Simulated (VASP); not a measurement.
# SrAg4Sb2 (R-3m) in VASP: relaxation of the atoms with PBEsol

Aim: the relaxation of the atoms of SrAg4Sb2 with PBEsol.

Everything below comes from runs of VASP 6.6.1. Logs are shortened: lines on timing, memory, paths and dates and some standing lists are left out, and cuts for length are marked.

## (1) The cell of the first run

The structure is trigonal, space group R-3m (No. 166). The conventional cell has a = 4.740 Å, b = 4.740 Å, c = 25.029 Å, α = 90.00°, β = 90.00°, γ = 120.00°. Within 4.4 Å of Sr (site symmetry -3m) lie 6 Sb at 3.37 Å and 8 Ag at 3.55 to 3.74 Å. Within 3.7 Å of Ag (site symmetry 3m) lie 4 Sb at 2.82 to 3.16 Å and 9 Ag at 2.92 to 3.54 Å and 1 Sr at 3.55 Å. Within 3.8 Å of Ag (site symmetry 3m) lie 3 Sb at 2.80 Å and 7 Ag at 2.92 to 3.54 Å and 3 Sr at 3.74 Å. Sb (site symmetry 3m) has 7 Ag at 2.80 to 3.16 Å and 3 Sr at 3.37 Å within 3.7 Å.

## (2) Relaxation of the atoms, PBEsol

Contents of INCAR:

```
SYSTEM = SrAg4Sb2
PREC = Accurate
ENCUT = 520
EDIFF = 1E-6
ISMEAR = -1
SIGMA = 0.05
LREAL = .FALSE.
LASPH = .TRUE.
NELM = 80
ALGO = Normal
ISIF = 2
LWAVE = .FALSE.
LCHARG = .FALSE.
GGA = PS
IBRION = 2
NSW = 80
EDIFFG = -0.01
KPAR = 4
```

Contents of KPOINTS:

```
regular mesh
0
G
  8 8 8
  0 0 0
```

Contents of POSCAR:

```
SrAg4Sb2
1.0
    2.3702000000      1.3684356080      8.3430000000
   -2.3702000000      1.3684356080      8.3430000000
    0.0000000000     -2.7368712161      8.3430000000
Sr Ag Sb
1 4 2
Direct
    0.0000000000      0.0000000000      0.0000000000
    0.1419300000      0.1419300000      0.1419300000
    0.8580700000      0.8580700000      0.8580700000
    0.4350200000      0.4350200000      0.4350200000
    0.5649800000      0.5649800000      0.5649800000
    0.2545710000      0.2545710000      0.2545710000
    0.7454290000      0.7454290000      0.7454290000
```

Potentials or basis: VASP PAW PBE potentials, release 64 (Sr_sv, Ag, Sb).

On the command line:

```sh
$ cat potpaw_PBE.64/Sr_sv/POTCAR potpaw_PBE.64/Ag/POTCAR potpaw_PBE.64/Sb/POTCAR > POTCAR
$ mpirun -np 4 vasp_std > vasp.out
```

OUTCAR:

```text
SYSTEM = SrAg4Sb2
   PREC = Accurate
   ENCUT = 520
   EDIFF = 1E-6
   ISMEAR = -1
   LREAL = .FALSE.
   LASPH = .TRUE.
   NELM = 80
   ISIF = 2
   GGA = PS
   IBRION = 2
   NSW = 80
   EDIFFG = -0.01

 ion  position               nearest neighbor table
   1  0.000  0.000  0.000-   7 3.37   7 3.37   6 3.37   6 3.37   7 3.37   6 3.37   3 3.55   2 3.55
                             4 3.74   5 3.74   4 3.74   5 3.74   4 3.74   5 3.74
   2  0.142  0.142  0.142-   6 2.82   4 2.92   4 2.92   4 2.92   3 3.00   3 3.00   3 3.00   7 3.16
                             7 3.16   7 3.16   5 3.54   5 3.54   5 3.54   1 3.55
   3  0.858  0.858  0.858-   7 2.82   5 2.92   5 2.92   5 2.92   2 3.00   2 3.00   2 3.00   6 3.16
                             6 3.16   6 3.16   4 3.54   4 3.54   4 3.54   1 3.55
   4  0.435  0.435  0.435-   7 2.80   7 2.80   7 2.80   2 2.92   2 2.92   2 2.92   5 3.25   3 3.54
                             3 3.54   3 3.54   1 3.74   1 3.74   1 3.74
   5  0.565  0.565  0.565-   6 2.80   6 2.80   6 2.80   3 2.92   3 2.92   3 2.92   4 3.25   2 3.54
                             2 3.54   2 3.54   1 3.74   1 3.74   1 3.74
   6  0.255  0.255  0.255-   5 2.80   5 2.80   5 2.80   2 2.82   3 3.16   3 3.16   3 3.16   1 3.37
                             1 3.37   1 3.37
   7  0.745  0.745  0.745-   4 2.80   4 2.80   4 2.80   3 2.82   2 3.16   2 3.16   2 3.16   1 3.37
                             1 3.37   1 3.37

  LATTYP: Found a trigonal (rhomboedric) cell.
 ALAT       =     8.7804392289
 COS(alpha) =     0.8542637802

  Lattice vectors:

 A1 = (   2.3702000000,   1.3684356080,   8.3430000000)
 A2 = (  -2.3702000000,   1.3684356080,   8.3430000000)
 A3 = (   0.0000000000,  -2.7368712161,   8.3430000000)

Analysis of symmetry for initial positions (statically):
=====================================================================
 Subroutine PRICEL returns:
 Original cell was already a primitive cell.

 Routine SETGRP: Setting up the symmetry group for a
 trigonal (rhombohedral) supercell.

 Subroutine GETGRP returns: Found 12 space group operations
 (whereof 12 operations were pure point group operations)
 out of a pool of 12 trial point group operations.

The static configuration has the point symmetry D_3d.

Analysis of symmetry for dynamics (positions and initial velocities):
=====================================================================
 Subroutine PRICEL returns:
 Original cell was already a primitive cell.

 Routine SETGRP: Setting up the symmetry group for a
 trigonal (rhombohedral) supercell.

 Subroutine GETGRP returns: Found 12 space group operations
 (whereof 12 operations were pure point group operations)
 out of a pool of 12 trial point group operations.

The dynamic configuration has the point symmetry D_3d.

[... 130 lines left out ...]
  Fermi-wavevector in a.u.,A,eV,Ry     =   1.200348  2.268329 19.603757  1.440836
  Thomas-Fermi vector in A             =   2.336186
   LORBIT       =      0    0 simple, 1 ext, 2 COOP (PROOUT), +10 PAW based schemes
   GGA     = PS    functional components
   LHFCALC =     F    Hartree Fock is set to
   AEXX    =    0.0000 exact exchange contribution
   IVDW    =     0    specifies the selected vdW correction
   LEPSILON=     F    determine dielectric tensor
   LRPA    =     F    only Hartree local field effects (RPA)
 conjugate gradient relaxation of ions
 non-spin polarized calculation
  energy-cutoff  :      520.00
  volume of cell :      162.36
 maximum number of plane-waves:      4399
 NGX is ok and might be reduce to    70
   NGX = 33   NGY = 33   NGZ = 33

--------------------------------------- Ionic step        1  -------------------------------------------

 number of electron      64.0000004 magnetization

 Free energy of the ion-electron system (eV)
  ---------------------------------------------------
  ext. energy  EPLUGINS =         0.00000000
  ---------------------------------------------------
  free energy    TOTEN  =       -26.38103909 eV

  energy without entropy =      -26.37121905  energy(sigma->0) =      -26.37612907

------------------------ aborting loop because EDIFF is reached ----------------------------------------

  FORCE on cell =-STRESS in cart. coord.  units (eV):
  Direction    XX          YY          ZZ          XY          YZ          ZX
  --------------------------------------------------------------------------------------
  -------------------------------------------------------------------------------------
  Total       -2.3938440     -2.3938440     -1.5246199      0.0000000      0.0000000      0.0000000
  in kB      -23.6223761    -23.6223761    -15.0449006      0.0000000      0.0000000      0.0000000
  external PRESSURE =     -20.7632176 kB  Pullay stress =       0.0000000 kB
[... 104 lines left out ...]
  FREE ENERGIE OF THE ION-ELECTRON SYSTEM (eV)
  ---------------------------------------------------
  free  energy   TOTEN  =       -26.3829785332 eV

  energy  without entropy=      -26.3731509715  energy(sigma->0) =      -26.37806475

[... ionic steps 4 to 7 ...]

--------------------------------------- Ionic step        8  -------------------------------------------

 number of electron      64.0000002 magnetization

------------------------ aborting loop because EDIFF is reached ----------------------------------------
[... 77 lines left out ...]
--------------------------------------- Ionic step       10  -------------------------------------------

 number of electron      64.0000002 magnetization

 Free energy of the ion-electron system (eV)
  ---------------------------------------------------
  ext. energy  EPLUGINS =         0.00000000
  ---------------------------------------------------
  free energy    TOTEN  =       -26.38516665 eV

  energy without entropy =      -26.37516008  energy(sigma->0) =      -26.38016336

 E-fermi :   6.8902     XC(G=0): -10.6820

 val. band max:        6.8807798460   @ k =   0.0000   0.0000   0.0000
 cond. band min:       6.8945284587   @ k =   0.5000   0.5000   0.3750
 fundamental gap:      0.0137486126
 Fermi energy:         6.8902321882

 k-point     1 :       0.0000    0.0000    0.0000
  band No.  band energies     occupation
      1     -28.7769      2.00000
      2     -10.8761      2.00000
      3     -10.8103      2.00000
      4     -10.8103      2.00000
      5      -3.7962      2.00000
      6      -3.0902      2.00000
[... 973 lines left out ...]
     37      10.2123      0.00000
     38      10.2485      0.00000

 [... further k-points ...]
[... 5 lines left out ...]
  --------------------------------------------------------------------------------------
  -------------------------------------------------------------------------------------
  Total       -2.3841585     -2.3841585     -1.2766959      0.0000000      0.0000000      0.0000000
  in kB      -23.5267994    -23.5267994    -12.5983939      0.0000000      0.0000000      0.0000000
  external PRESSURE =     -19.8839976 kB  Pullay stress =       0.0000000 kB
[... 22 lines left out ...]
  FREE ENERGIE OF THE ION-ELECTRON SYSTEM (eV)
  ---------------------------------------------------
  free  energy   TOTEN  =       -26.3851666506 eV

  energy  without entropy=      -26.3751600756  energy(sigma->0) =      -26.38016336

 reached required accuracy - stopping structural energy minimisation
```

CONTCAR:

```text
SrAg4Sb2
   1.00000000000000
     2.3702000000000001    1.3684356080000000    8.3430000000000000
    -2.3702000000000001    1.3684356080000000    8.3430000000000000
     0.0000000000000000   -2.7368712160999999    8.3430000000000000
  Sr              Ag              Sb
     1     4     2
Direct
     0.0000000000000000    0.0000000000000000    0.0000000000000000
     0.1423891824092853    0.1423891824092853    0.1423891824092853
     0.8576108175907148    0.8576108175907148    0.8576108175907148
     0.4370907107257911    0.4370907107257911    0.4370907107257911
     0.5629092892742087    0.5629092892742087    0.5629092892742087
     0.2543976808942881    0.2543976808942881    0.2543976808942881
     0.7456023191057120    0.7456023191057120    0.7456023191057120

  0.00000000E+00  0.00000000E+00  0.00000000E+00
  0.00000000E+00  0.00000000E+00  0.00000000E+00
  0.00000000E+00  0.00000000E+00  0.00000000E+00
  0.00000000E+00  0.00000000E+00  0.00000000E+00
  0.00000000E+00  0.00000000E+00  0.00000000E+00
  0.00000000E+00  0.00000000E+00  0.00000000E+00
  0.00000000E+00  0.00000000E+00  0.00000000E+00
```

Run time: 27 min. Hardware: 4 MPI ranks of Intel Xeon Platinum 8488C (Sapphire Rapids), shared host; peak memory 1 GiB.

Results:

```
Free energy                  : -26.3852 eV
Energy gained by relaxing    : 0.6 meV/atom
Ionic steps                  : 10
Pressure after relaxing      : -2.0 GPa
Largest force after relaxing : 0.005 eV/Å
Band gap on the k mesh       : zero (bands 32 and 33 overlap by 0.87 eV)
```

Forces on the atoms (eV/Å):
```
Sr   0.000  0.000  0.000
Ag   0.000  0.000 -0.005
Ag   0.000  0.000  0.005
Ag   0.000  0.000  0.001
Ag   0.000  0.000 -0.001
Sb   0.000  0.000 -0.004
Sb   0.000  0.000  0.004
```

Stress tensor (GPa, compression positive):
```
-2.35  0.00  0.00
 0.00 -2.35  0.00
 0.00  0.00 -1.26
```

The path:
| step | energy change (eV) | largest force (eV/Å) | pressure (GPa) |
| --- | --- | --- | --- |
| 1 | 0.0000 | 0.0609 | -2.08 |
| 2 | -0.0008 | 0.0580 | -2.04 |
| 3 | -0.0019 | 0.0483 | -1.94 |
| 4 | -0.0020 | 0.0471 | -1.93 |
| 5 | -0.0026 | 0.0400 | -1.94 |
| 6 | -0.0038 | 0.0193 | -1.96 |
| 7 | -0.0033 | 0.0311 | -1.99 |
| 8 | -0.0041 | 0.0110 | -1.98 |
| 9 | -0.0041 | 0.0110 | -1.98 |
| 10 | -0.0041 | 0.0046 | -1.99 |

Final structure:
```xyz
7
Lattice="2.3702 1.3684 8.3430 -2.3702 1.3684 8.3430 0.0000 -2.7369 8.3430" Properties=species:S:1:pos:R:3 pbc="T T T"
Sr    0.0000    0.0000    0.0000
Ag    0.0000    0.0000    3.5639
Ag    0.0000    0.0000   21.4651
Ag    0.0000    0.0000   10.9399
Ag    0.0000    0.0000   14.0891
Sb    0.0000    0.0000    6.3673
Sb    0.0000    0.0000   18.6617
```

Levels at points of the mesh, in eV from the Fermi level:
```tsv
k point	band 30	band 31	band 32	band 33	band 34	band 35
(0.00, 0.00, 0.00)	-0.41	-0.01	0.49	0.49	0.92	1.44
(0.50, 0.00, 0.00)	-2.42	-2.28	-0.68	0.91	1.32	1.89
(0.50, 0.50, 0.00)	-1.96	-1.75	-0.90	-0.38	1.01	1.07
(0.50, 0.50, 0.50)	-0.34	0.30	0.38	0.38	0.80	2.30
```

Caveat: the PAW data sets were made with another functional, which shifts forces and pressure a little; spin-orbit coupling is left out, which moves the levels of the heavy elements.
